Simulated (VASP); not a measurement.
# La2CdAu2 with PBEsol + D3(BJ): from relaxation to properties

How well does PBEsol + D3(BJ) reproduce what experiment finds for La2CdAu2? The cell is relaxed first, and properties follow on it. The steps: relaxing cell and atoms (PBEsol + D3(BJ)), second relaxation, single point with fields (PBEsol + D3(BJ)), band structure (PBEsol + D3(BJ)), total and projected DOS (PBEsol + D3(BJ)), field gradients at the nuclei (PBEsol + D3(BJ)) and total energy, forces and stress (PBEsol + D3(BJ)), changed input. The start is a computed cell from the Materials Project.

Program: VASP 6.6.1. Level of theory: PBEsol with D3(BJ); plane waves and PAW (La, Cd, Au). Results are calculated unless marked as measured.

The experiments to compare with:

For La2Au2Cd, tetragonal Mo2FeB2 type (previously reported sample), “Antiferromagnetic ordering in heavy fermion system Ce2Au2Cd” (2005, arxiv:cond-mat/0509703) quotes earlier work: lattice constant a 809.2 ± 0.1 pm [previously reported value quoted from earlier work; this paper's own cell constants agree …]; lattice constant c 400.27 ± 0.09 pm [previously reported value quoted from earlier work; this paper's own cell constants agree …].

Report form: the programs' logs are mostly left out.

## Step 1: The starting structure

Before any relaxation, the start is as follows. It takes space group P4/mbm (No. 127, tetragonal). Conventional cell: a = 8.155 Å, b = 8.155 Å, c = 4.003 Å, α = 90.00°, β = 90.00°, γ = 90.00°. Nearest to La lie 6 Au at 3.05 to 3.18 Å. Cd has 4 Au at 3.21 Å nearest. Nearest to Au lie 1 Au at 2.96 Å and 6 La at 3.05 to 3.18 Å and 2 Cd at 3.21 Å. Farther neighbours are not listed.

## Step 2: Relaxing cell and atoms (PBEsol + D3(BJ))

The start need not lie at this functional's minimum. ISIF = 3 frees volume, shape and positions, and EDIFFG sets the threshold on forces and stress at which the search stops. PBEsol restores the gradient expansion of exchange and is tuned for the cells of solids. A dispersion term adds the long-range attraction that semilocal functionals lack. D3 with Becke-Johnson damping keeps a finite attraction at short range.

The input, INCAR:

```
SYSTEM = La2CdAu2
PREC = Accurate
ENCUT = 400
EDIFF = 1E-06
NELM = 100
ISMEAR = 1
SIGMA = 0.2
LREAL = .FALSE.
ALGO = Normal
GGA = PS
IVDW = 12
NBANDS = 69
LASPH = .TRUE.
LORBIT = 11
LWAVE = .FALSE.
LCHARG = .FALSE.
KPAR = 4
NCORE = 2
IBRION = 2
NSW = 60
ISIF = 3
EDIFFG = -0.01
```

The input, POSCAR:

```
La2CdAu2
1.0
    8.1551207900      0.0000000000      0.0000000000
    0.0000000000      8.1551207900      0.0000000000
    0.0000000000      0.0000000000      4.0033819100
La Cd Au
4 2 4
Direct
    0.6719936100      0.1719936100      0.5000000000
    0.3280063900      0.8280063900      0.5000000000
    0.1719936100      0.3280063900      0.5000000000
    0.8280063900      0.6719936100      0.5000000000
    0.0000000000      0.0000000000      0.0000000000
    0.5000000000      0.5000000000      0.0000000000
    0.1282306400      0.6282306400      0.0000000000
    0.8717693600      0.3717693600      0.0000000000
    0.6282306400      0.8717693600      0.0000000000
    0.3717693600      0.1282306400      0.0000000000
```

The input, KPOINTS:

```
Automatic mesh
0
Gamma
3 3 6
0 0 0
```

Potentials, in the order of the species: La, Cd and Au (PBE family, release 64).

On the command line:

```
mpirun -np 8 vasp_std
```

It took 2.9 min on 8 MPI ranks of Intel Xeon 6975P-C (Granite Rapids), shared host; peak memory 2.2 GiB; 18 min of CPU time.

The k-mesh is coarse for a metal. The PAW data sets were made with PBE, which is usual practice but a small mismatch for other functionals. After so large a change of volume the plane waves of the start cell no longer fit, so the final stress carries a basis-set error. Dispersion corrections of this kind ignore metallic screening and tend to overbind metals. The run keeps the 16 symmetry operations of its start, so it cannot find a distortion of lower symmetry.

Step by step:

```csv
step,energy less that of the first step (eV),largest force (eV/Å),pressure (GPa),volume (Å³)
1,0.0000,0.0740,-6.16,266.25
2,-0.1796,0.1797,6.49,228.72
3,-0.4690,0.0914,-0.04,244.08
4,-0.4689,0.0939,0.12,243.65
5,-0.4732,0.0549,0.12,243.62
6,-0.4759,0.0639,0.12,243.58
7,-0.4760,0.0808,0.12,243.57
8,-0.4775,0.0559,-0.13,244.34
9,-0.4775,0.0488,-0.21,244.56
10,-0.4785,0.0216,-0.06,244.19
11,-0.4786,0.0260,-0.02,244.08
12,-0.4786,0.0282,0.00,244.04
13,-0.4787,0.0207,0.01,244.02
14,-0.4789,0.0066,0.02,243.96
```

```csv
"conventional cell, symmetrised",before,after,change
a (Å),8.155,7.985,-2.1 %
b (Å),8.155,7.985,-2.1 %
c (Å),4.003,3.826,-4.4 %
volume (Å³/atom),26.62,24.40,-8.4 %
```

The atoms that moved most (Å, as changes of fractional coordinates times the final cell):

```csv
atom,dx,dy,dz,length
La1,0.012,0.012,0.000,0.018
La3,0.012,-0.012,0.000,0.018
La2,-0.012,-0.012,0.000,0.018
La4,-0.012,0.012,0.000,0.018
Au10,0.007,-0.007,0.000,0.010
Au8,0.007,0.007,0.000,0.010
Au7,-0.007,-0.007,0.000,0.010
Au9,-0.007,0.007,0.000,0.010
```

Final coordinates:

```cif
data_structure
_symmetry_space_group_name_H-M 'P 1'
_symmetry_Int_Tables_number 1
_cell_length_a 7.9850
_cell_length_b 7.9850
_cell_length_c 3.8262
_cell_angle_alpha 90.000
_cell_angle_beta 90.000
_cell_angle_gamma 90.000
_cell_volume 243.96
loop_
_atom_site_label
_atom_site_type_symbol
_atom_site_fract_x
_atom_site_fract_y
_atom_site_fract_z
_atom_site_occupancy
La1 La 0.67355 0.17355 0.50000 1
La2 La 0.32645 0.82645 0.50000 1
La3 La 0.17355 0.32645 0.50000 1
La4 La 0.82645 0.67355 0.50000 1
Cd5 Cd 0.00000 0.00000 0.00000 1
Cd6 Cd 0.50000 0.50000 0.00000 1
Au7 Au 0.12739 0.62739 0.00000 1
Au8 Au 0.87261 0.37261 0.00000 1
Au9 Au 0.62739 0.87261 0.00000 1
Au10 Au 0.37261 0.12739 0.00000 1
```

Numbers from this step:

| Quantity | Value |
| --- | --- |
| electrons | 112 |
| bands | 69 |
| irreducible k-points | 12 |
| symmetry operations | 16 |
| free energy (TOTEN) | -52.0983 eV |
| energy at zero smearing | -52.0966 eV |
| Fermi energy | 8.054 eV |
| pressure | 0.02350 GPa |
| metallic | yes |
| SCF cycles over all ionic steps | 113 |

It ends with a largest force of 0.007 eV/Å and a pressure of 0.02 GPa.

## Step 3: Second relaxation

A relaxation keeps the plane waves of the cell it began with, so it is repeated from the new cell, on a basis made for it.

INCAR is that of step 2.

The input, POSCAR:

```
La2CdAu2
1.0
    7.9850284105      0.0000000000      0.0000000000
    0.0000000000      7.9850284105      0.0000000000
    0.0000000000      0.0000000000      3.8261864053
La Cd Au
4 2 4
Direct
    0.6735483012      0.1735483012      0.5000000000
    0.3264516988      0.8264516988      0.5000000000
    0.1735483012      0.3264516988      0.5000000000
    0.8264516988      0.6735483012      0.5000000000
    0.0000000000      0.0000000000      0.0000000000
    0.5000000000      0.5000000000      0.0000000000
    0.1273861330      0.6273861330      0.0000000000
    0.8726138670      0.3726138670      0.0000000000
    0.6273861330      0.8726138670      0.0000000000
    0.3726138670      0.1273861330      0.0000000000
```

KPOINTS is that of step 2.

On the command line:

```
mpirun -np 8 vasp_std
```

Elapsed: 23 s, on 8 MPI ranks; peak memory 2 GiB; 2.4 min of CPU time.

Little changed from the start: no atom moved by 0.005 Å and no cell edge by 0.1 %.

Numbers from this step:

- free energy (TOTEN): -52.0784 eV
- energy at zero smearing: -52.0767 eV
- pressure: -0.04986 GPa
- SCF cycles over all ionic steps: 17

It ends with a largest force of 0.006 eV/Å and a pressure of -0.05 GPa. The volume moved by under 0.01 %: the run met its threshold at the first step.

## Step 4: Single point with fields (PBEsol + D3(BJ))

The relaxed cell gets a fresh self-consistent run, on a basis set for its own volume, to fix the density and to check the remaining stress.

Edit INCAR of step 3 so:

```diff
@@ -15,8 +15,6 @@
 LWAVE = .FALSE.
-LCHARG = .FALSE.
-KPAR = 4
+LCHARG = .TRUE.
 NCORE = 2
-IBRION = 2
-NSW = 60
-ISIF = 3
-EDIFFG = -0.01
+ISIF = 2
+LELF = .TRUE.
+LVHAR = .TRUE.
```

POSCAR is that of step 3.

KPOINTS is that of step 3.

On the command line:

```
mpirun -np 8 vasp_std
```

The job ended after 26 s (8 MPI ranks; peak memory 1.4 GiB; 2.7 min of CPU time).

Numbers from this step:

```
SCF cycles : 18
bands      : 72
pressure   : -0.05092 GPa
```

Valence electrons inside each PAW sphere by angular momentum. Sphere charges, by row:

```csv
atom,s (e),p (e),d (e),f (e),tot (e)
La1,2.068,5.604,0.792,0.147,8.611
La2,2.068,5.604,0.792,0.147,8.611
La3,2.068,5.604,0.792,0.147,8.611
La4,2.068,5.604,0.792,0.147,8.611
Cd5,0.56,0.296,9.457,0,10.31
Cd6,0.56,0.296,9.457,0,10.31
Au7,0.81,0.357,8.629,0,9.796
Au8,0.81,0.357,8.629,0,9.796
Au9,0.81,0.357,8.629,0,9.796
Au10,0.81,0.357,8.629,0,9.796
```

ELF in the ab plane at fractional z = 0.000, with atoms of Cd and Au within 0.2 Å of it. It is the smooth field of the valence electrons, not physical close to the nuclei.

Ten even steps from '0' (0.01) to '9' (0.45), each cell a mean:
```
0155568986567568765540
4555544556673003765454
5455531125882011776555
5567752115995114987555
6677895224787668985346
8766898534666678852248
9511498755555667521159
8201177655554555311258
7400376545435555445566
6766876554001545689865
5689986553001545789876
6667765555213545674237
8753224555555456750105
9731125665445567851016
9731258866665457995348
7632599877776325998777
6545799534897312587666
4556785001697311256654
5545675010587532245555
1354567423766677655552
0154578987656899865530
```
Columns run along a (8.0 Å), rows up along b (8.0 Å). Atoms in or near the plane, at fractional coordinates: Cd at (0.00, 0.00), Cd at (0.50, 0.50), Au at (0.13, 0.63), Au at (0.87, 0.37), Au at (0.63, 0.87), Au at (0.37, 0.13).

Valence density in the ab plane at fractional z = 0.000, with atoms of Cd and Au within 0.2 Å of it. It is the smooth field of the valence electrons, not physical close to the nuclei.

Ten even steps from '_' (0.1 e/Å³) to '@' (8.7 e/Å³), each cell a mean:
```
##==..__________________........________::**
::..____________________::----::__________::
______________________..::====--..__________
________________________::----::____________
__________________________......____________
____......__________________________________
__::----::__________________________________
..::====--..________________________________
__::----::__________::::..__________________
__........________::**##==..________________
__________________::##@@++..__________..____
__________________..==++::________..::::::..
______________________..__________..--==--..
__________________________________..--==--..
__________________________________..::::::__
____________________________________________
____________..::::::..______________________
____________..--==--..______________________
..__________..--==--..____________________..
++::________..::::::..__________________..==
@@++..__________..______________________::##
```
Columns run along a (8.0 Å), rows up along b (8.0 Å). Atoms in or near the plane, at fractional coordinates: Cd at (0.00, 0.00), Cd at (0.50, 0.50), Au at (0.13, 0.63), Au at (0.87, 0.37), Au at (0.63, 0.87), Au at (0.37, 0.13).

Electrostatic potential energy in the ab plane at fractional z = 0.000, with atoms of Cd and Au within 0.2 Å of it. With pseudopotentials it is smooth inside the atoms' cores, unlike the true potential.

Ten even steps from '0' (-64 eV) to '9' (2 eV), each cell a mean:
```
7789999999996435899877
7889999999972002699987
8999999999961001599998
9999999999973002799999
9998999999997546999999
9744699999999999999999
7300279999999999999999
6100159999889999999999
7200269998778899999999
9644689987777899999999
9988999987777899997679
9999999988777899962126
8999999998888999830003
8999999999999999830004
9999999999999999963236
9999999777999999997779
9999996323699999999999
9999983000489999999999
8899983000389999999988
7789996212699999999887
7789999767999889999877
```
Columns run along a (8.0 Å; values clipped at the 3rd and 97th percentile), rows up along b (8.0 Å). Atoms in or near the plane, at fractional coordinates: Cd at (0.00, 0.00), Cd at (0.50, 0.50), Au at (0.13, 0.63), Au at (0.87, 0.37), Au at (0.63, 0.87), Au at (0.37, 0.13).

In this run the pressure is -0.05 GPa, small enough to go on.

## Step 5: Band structure (PBEsol + D3(BJ))

Levels along the symmetry lines show where the bands peak and cross; KPOINTS_OPT computes them in the converged potential.

The input, INCAR:

```
SYSTEM = La2CdAu2
PREC = Accurate
ENCUT = 400
EDIFF = 1E-06
NELM = 100
ISMEAR = 1
SIGMA = 0.2
LREAL = .FALSE.
ALGO = Normal
GGA = PS
IVDW = 12
NBANDS = 83
LASPH = .TRUE.
LORBIT = 11
LWAVE = .FALSE.
LCHARG = .FALSE.
KPAR = 4
NCORE = 2
```

POSCAR is that of step 4.

KPOINTS is that of step 4.

The input, KPOINTS_OPT:

```
Line mode
12
Line-mode
Reciprocal
  0.00000000   0.00000000   0.00000000 GAMMA
  0.00000000   0.50000000   0.00000000 X

  0.00000000   0.50000000   0.00000000 X
  0.50000000   0.50000000   0.00000000 M

  0.50000000   0.50000000   0.00000000 M
  0.00000000   0.00000000   0.00000000 GAMMA

  0.00000000   0.00000000   0.00000000 GAMMA
  0.00000000   0.00000000   0.50000000 Z

  0.00000000   0.00000000   0.50000000 Z
  0.00000000   0.50000000   0.50000000 R

  0.00000000   0.50000000   0.50000000 R
  0.50000000   0.50000000   0.50000000 A

  0.50000000   0.50000000   0.50000000 A
  0.00000000   0.00000000   0.50000000 Z

  0.00000000   0.50000000   0.00000000 X
  0.00000000   0.50000000   0.50000000 R

  0.50000000   0.50000000   0.00000000 M
  0.50000000   0.50000000   0.50000000 A
```

On the command line:

```
mpirun -np 8 vasp_std
```

Elapsed: 2.8 min, on 8 MPI ranks; peak memory 2.6 GiB; 18 min of CPU time.

Spin-orbit coupling is off here; with elements this heavy it splits and shifts levels by tenths of an eV or more.

This step gave:

```
SCF cycles : 16
bands      : 83
pressure   : -0.05197 GPa
```

Electronic bands along the path, in eV, zero at the Fermi level; # counts the bands kept:

```csv
point,#37,#38,#39,#40,#41,#42,#43,#44
Γ,-1.01,-1.01,-0.94,0.26,0.76,0.78,1.07,1.09
0.45 of the way,-1.67,-0.63,-0.12,0.15,0.64,0.94,1.00,1.05
X,-0.85,-0.85,0.29,0.29,0.51,0.51,1.07,1.07
0.45 of the way,-0.60,-0.60,0.05,0.05,0.62,0.62,1.10,1.10
M,-0.31,-0.31,-0.06,-0.06,0.72,0.72,1.05,1.05
0.55 of the way,-1.16,-0.74,0.10,0.21,0.44,0.99,1.06,1.08
Γ,-1.01,-1.01,-0.94,0.26,0.76,0.78,1.07,1.09
0.45 of the way,-1.12,-1.12,0.07,0.21,0.70,0.78,0.88,0.92
Z,-2.10,-0.72,-0.44,-0.44,-0.10,0.18,0.18,0.98
0.45 of the way,-1.51,-0.84,-0.65,-0.60,-0.32,-0.12,0.31,0.75
R,-1.48,-1.48,-0.74,-0.74,-0.15,-0.15,0.36,0.36
0.45 of the way,-1.29,-1.29,-0.73,-0.73,-0.04,-0.04,0.09,0.09
A,-0.97,-0.97,-0.77,-0.77,-0.75,-0.75,-0.48,-0.48
0.45 of the way,-0.95,-0.87,-0.65,-0.55,-0.45,-0.42,-0.27,0.33
Z,-2.10,-0.72,-0.44,-0.44,-0.10,0.18,0.18,0.98
jump to X,-0.85,-0.85,0.29,0.29,0.51,0.51,1.07,1.07
0.55 of the way,-0.56,-0.56,-0.20,-0.20,0.22,0.22,0.63,0.63
R,-1.48,-1.48,-0.74,-0.74,-0.15,-0.15,0.36,0.36
jump to M,-0.31,-0.31,-0.06,-0.06,0.72,0.72,1.05,1.05
0.55 of the way,-0.98,-0.98,-0.64,-0.64,0.41,0.41,0.92,0.92
A,-0.97,-0.97,-0.77,-0.77,-0.75,-0.75,-0.48,-0.48
```

Of the projections kept (La, Cd, Au), the largest for each band there; the rest of the weight can lie on other orbitals:

```csv
point,#37,#38,#39,#40,#41,#42,#43,#44
Γ,Au 0.48,Au 0.48,La 0.52,La 0.74,La 0.71,La 0.69,La 0.84,La 0.70
X,La 0.43,La 0.43,La 0.62,La 0.62,La 0.69,La 0.69,La 0.67,La 0.67
M,La 0.56,La 0.56,La 0.49,La 0.49,La 0.61,La 0.61,La 0.68,La 0.68
Γ,Au 0.48,Au 0.48,La 0.52,La 0.74,La 0.71,La 0.69,La 0.84,La 0.70
Z,Au 0.41,La 0.68,La 0.63,La 0.63,La 0.52,La 0.45,La 0.45,La 0.66
R,La 0.49,La 0.49,La 0.63,La 0.63,La 0.47,La 0.47,La 0.65,La 0.65
```

There is no gap at this level.

## Step 6: Total and projected DOS (PBEsol + D3(BJ))

Here the states are counted by energy and projected on the atoms. The mesh is finer than in the run before.

Edit INCAR of step 5 so:

```diff
@@ -5,3 +5,3 @@
 NELM = 100
-ISMEAR = 1
+ISMEAR = -5
 SIGMA = 0.2
@@ -16,3 +16,3 @@
 LCHARG = .FALSE.
-KPAR = 4
-NCORE = 2
+KPAR = 8
+NEDOS = 2001
```

POSCAR is that of step 5.

The input, KPOINTS:

```
Automatic mesh
0
Gamma
4 4 9
0 0 0
```

On the command line:

```
mpirun -np 8 vasp_std
```

The job ended after 2.2 min (8 MPI ranks; peak memory 4.6 GiB).

With tetrahedra the forces and stress of a metal are not exact derivatives of the energy.

This step gave:

```
SCF cycles             : 41
irreducible k-points   : 30
free energy (TOTEN)    : -52.0178 eV
Fermi energy           : 8.047 eV
pressure               : 0.03250 GPa
DOS at the Fermi level : 9.240 states/eV/cell
```

(Part 1 of 2 ends here.)

[Lines on the potential files, build, host, timing and source positions are cut from VASP's logs without a mark.]

[Logs are printed without paths, hosts, clocks, repeated set-up lines and the standing remarks that a program may print on its own settings, such as how far it seeks lower states.]

[Hosts, paths, dates, database ids (printed as entryN), source tags and the programs' standing remarks are cut or masked in the printed files.]

[A measured line is paired with the nearest computed mode of its activity, which favours agreement.]

[In band tables of VASP the shares of atoms and orbitals are scaled to a sum of 1 inside the atoms' spheres.]
